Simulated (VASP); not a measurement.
# YIn3 (Pm-3m) in VASP: notebook, part 2 of 2

VASP 6.6.1. The steps go on from the part before.

## (4) Single point, r2SCAN

This run uses another cell than the first one, of 26.13 Å³/atom.

File POSCAR:

```
YIn3
1.0
    4.7104024200      0.0000000000      0.0000000000
    0.0000000000      4.7104024200      0.0000000000
    0.0000000000      0.0000000000      4.7104024200
Y In
1 3
Direct
    0.0000000000      0.0000000000      0.0000000000
    0.0000000000      0.5000000000      0.5000000000
    0.5000000000      0.0000000000      0.5000000000
    0.5000000000      0.5000000000      0.0000000000
```

File INCAR.step1:

```
SYSTEM = YIn3
PREC = Accurate
ENCUT = 520
ISMEAR = -1
SIGMA = 0.1
LREAL = .False.
LASPH = .True.
NELM = 80
NBANDS = 33
GGA = PE
ALGO = Normal
EDIFF = 1E-4
LWAVE = .True.
LCHARG = .False.
```

File INCAR.step2:

```
SYSTEM = YIn3
PREC = Accurate
ENCUT = 520
EDIFF = 1E-6
ISMEAR = -1
SIGMA = 0.1
LREAL = .False.
LASPH = .True.
NELM = 80
ALGO = Normal
ISIF = 2
LWAVE = .False.
LCHARG = .False.
METAGGA = R2SCAN
LMIXTAU = .True.
NBANDS = 33
ISTART = 1
```

File KPOINTS:

```
regular mesh
0
Gamma
  7 7 7
  0 0 0
```

Potentials or basis: VASP PAW PBE potentials, release 64 (Y_sv, In_d).

Command:

```
$ cat potpaw_PBE.64/Y_sv/POTCAR potpaw_PBE.64/In_d/POTCAR > POTCAR
$ cp INCAR.step1 INCAR
$ mpirun -np 1 vasp_std > vasp.out
$ cp INCAR.step2 INCAR
$ mpirun -np 1 vasp_std > vasp.out
```

OUTCAR:

```text
SYSTEM = YIn3
   PREC = Accurate
   ENCUT = 520
   EDIFF = 1E-6
   ISMEAR = -1
   LREAL = .False.
   LASPH = .True.
   NELM = 80
   ISIF = 2
   METAGGA = R2SCAN
   ISTART = 1

 ion  position               nearest neighbor table
   1  0.000  0.000  0.000-   2 3.33   3 3.33   4 3.33   2 3.33   3 3.33   2 3.33   4 3.33   2 3.33
                             3 3.33   4 3.33   3 3.33   4 3.33
   2  0.000  0.500  0.500-   1 3.33   3 3.33   4 3.33   1 3.33   4 3.33   1 3.33   3 3.33   1 3.33
                             3 3.33   4 3.33   4 3.33   3 3.33
   3  0.500  0.000  0.500-   1 3.33   2 3.33   4 3.33   1 3.33   4 3.33   2 3.33   4 3.33   4 3.33
                             1 3.33   2 3.33   1 3.33   2 3.33
   4  0.500  0.500  0.000-   1 3.33   2 3.33   3 3.33   2 3.33   3 3.33   1 3.33   3 3.33   3 3.33
                             1 3.33   2 3.33   2 3.33   1 3.33

  LATTYP: Found a simple cubic cell.
 ALAT       =     4.7104024200

  Lattice vectors:

 A1 = (   4.7104024200,   0.0000000000,   0.0000000000)
 A2 = (   0.0000000000,   4.7104024200,   0.0000000000)
 A3 = (   0.0000000000,   0.0000000000,   4.7104024200)

[... 170 lines left out ...]

  energy without entropy =      -90.05684953  energy(sigma->0) =      -90.08723046

 E-fermi :   6.7506     XC(G=0): -11.1207

 val. band max:        6.7171413901   @ k =   0.1429   0.1429   0.0000
 cond. band min:       6.8432708657   @ k =   0.4286   0.2857   0.0000
 fundamental gap:      0.1261294757
 Fermi energy:         6.7506082118

 k-point     1 :       0.0000    0.0000    0.0000
  band No.  band energies     occupation
      1     -37.8459      2.00000
      2     -17.1823      2.00000
      3     -17.1823      2.00000
      4     -17.1823      2.00000
      5      -8.4885      2.00000
      6      -8.4885      2.00000
[... 709 lines left out ...]
     32      11.0739      0.00000
     33      14.8334      0.00000

------------------------ aborting loop because EDIFF is reached ----------------------------------------

  FORCE on cell =-STRESS in cart. coord.  units (eV):
  Direction    XX          YY          ZZ          XY          YZ          ZX
  --------------------------------------------------------------------------------------
  -------------------------------------------------------------------------------------
  Total       -2.0125523     -2.0125523     -2.0125523      0.0000000      0.0000000     -0.0000000
  in kB      -30.8520286    -30.8520286    -30.8520286      0.0000000      0.0000000     -0.0000000
  external PRESSURE =     -30.8520286 kB  Pullay stress =       0.0000000 kB

 VOLUME and BASIS-vectors are now :
 -----------------------------------------------------------------------------
  energy-cutoff  :      520.00
  volume of cell :      104.51
      direct lattice vectors                 reciprocal lattice vectors
     4.710402420  0.000000000  0.000000000     0.212296087  0.000000000  0.000000000
     0.000000000  4.710402420  0.000000000     0.000000000  0.212296087  0.000000000
     0.000000000  0.000000000  4.710402420     0.000000000  0.000000000  0.212296087

 POSITION                                       TOTAL-FORCE (eV/Angst)
 -----------------------------------------------------------------------------------
      0.00000      0.00000      0.00000         0.000000      0.000000      0.000000
      0.00000      2.35520      2.35520         0.000000      0.000000      0.000000
      2.35520      0.00000      2.35520         0.000000      0.000000      0.000000
      2.35520      2.35520      0.00000         0.000000      0.000000      0.000000
 -----------------------------------------------------------------------------------
    total drift:                                0.000000      0.000000      0.000000

  FREE ENERGIE OF THE ION-ELECTRON SYSTEM (eV)
  ---------------------------------------------------
  free  energy   TOTEN  =       -90.1176113885 eV

  energy  without entropy=      -90.0568495287  energy(sigma->0) =      -90.08723046
```

OSZICAR.step1:

```text
N       E                     dE             d eps       ncg     rms          rms(c)
DAV:   1     0.482863364770E+03    0.48286E+03   -0.24183E+04  1320   0.200E+03
DAV:   2     0.305186267011E+02   -0.45234E+03   -0.44093E+03  1338   0.478E+02
DAV:   3    -0.139499763701E+02   -0.44469E+02   -0.43610E+02  1591   0.167E+02
DAV:   4    -0.162920572626E+02   -0.23421E+01   -0.23226E+01  2038   0.358E+01
DAV:   5    -0.163726964096E+02   -0.80639E-01   -0.80595E-01  1934   0.517E+00    0.218E+01
DAV:   6    -0.159271517544E+02    0.44554E+00   -0.70085E-01  1615   0.649E+00    0.140E+01
DAV:   7    -0.158642911373E+02    0.62861E-01   -0.74852E-01  1950   0.600E+00    0.303E+00
DAV:   8    -0.158515856404E+02    0.12705E-01   -0.18183E-01  1509   0.272E+00    0.750E-01
DAV:   9    -0.158472139120E+02    0.43717E-02   -0.26064E-02  1711   0.818E-01    0.150E-01
DAV:  10    -0.158473672984E+02   -0.15339E-03   -0.16233E-03  1500   0.217E-01    0.195E-01
DAV:  11    -0.158473775275E+02   -0.10229E-04   -0.14000E-04  1097   0.711E-02
   1 F= -.15847378E+02 E0= -.15815751E+02  d E =-.632523E-01
```

Run time: 3.3 min. Hardware: 1 thread of Intel Xeon Platinum 8488C (Sapphire Rapids), shared host; peak memory 0.25 GiB.

What came out:

```yaml
Free_energy: -90.1176 eV
Pressure: -3.1 GPa
Band_gap_on_the_k_mesh: zero (bands 25 and 26 overlap by 2.62 eV)
```

Caveat: the cell stands under tension; the PAW data sets were made with another functional, which shifts forces and pressure a little; spin-orbit coupling is left out, which moves the levels of the heavy elements.

## (5) Overview

| cell | gap on the mesh (eV) | pressure (GPa) |
| --- | --- | --- |
| a = 4.650 Å, 4 atoms | none | -1.1 |
| a = 4.681 Å, 4 atoms | none | -2.2 |
| a = 4.710 Å, 4 atoms | none | -3.1 |

Alike in all rows: task single point; level r2SCAN; potentials or basis VASP PAW PBE potentials, release 64 (Y_sv, In_d); no spin polarisation; k mesh 7 × 7 × 7; cutoff (eV) 520; smearing fermi-dirac 0.1 eV.

Caveats: the PAW data sets were made with another functional, which shifts forces and pressure a little; spin-orbit coupling is left out, which moves the levels of the heavy elements; the cell stands under tension (at least some runs).

Total energies depend on the potentials used, so only differences within one code and one set of settings carry meaning.
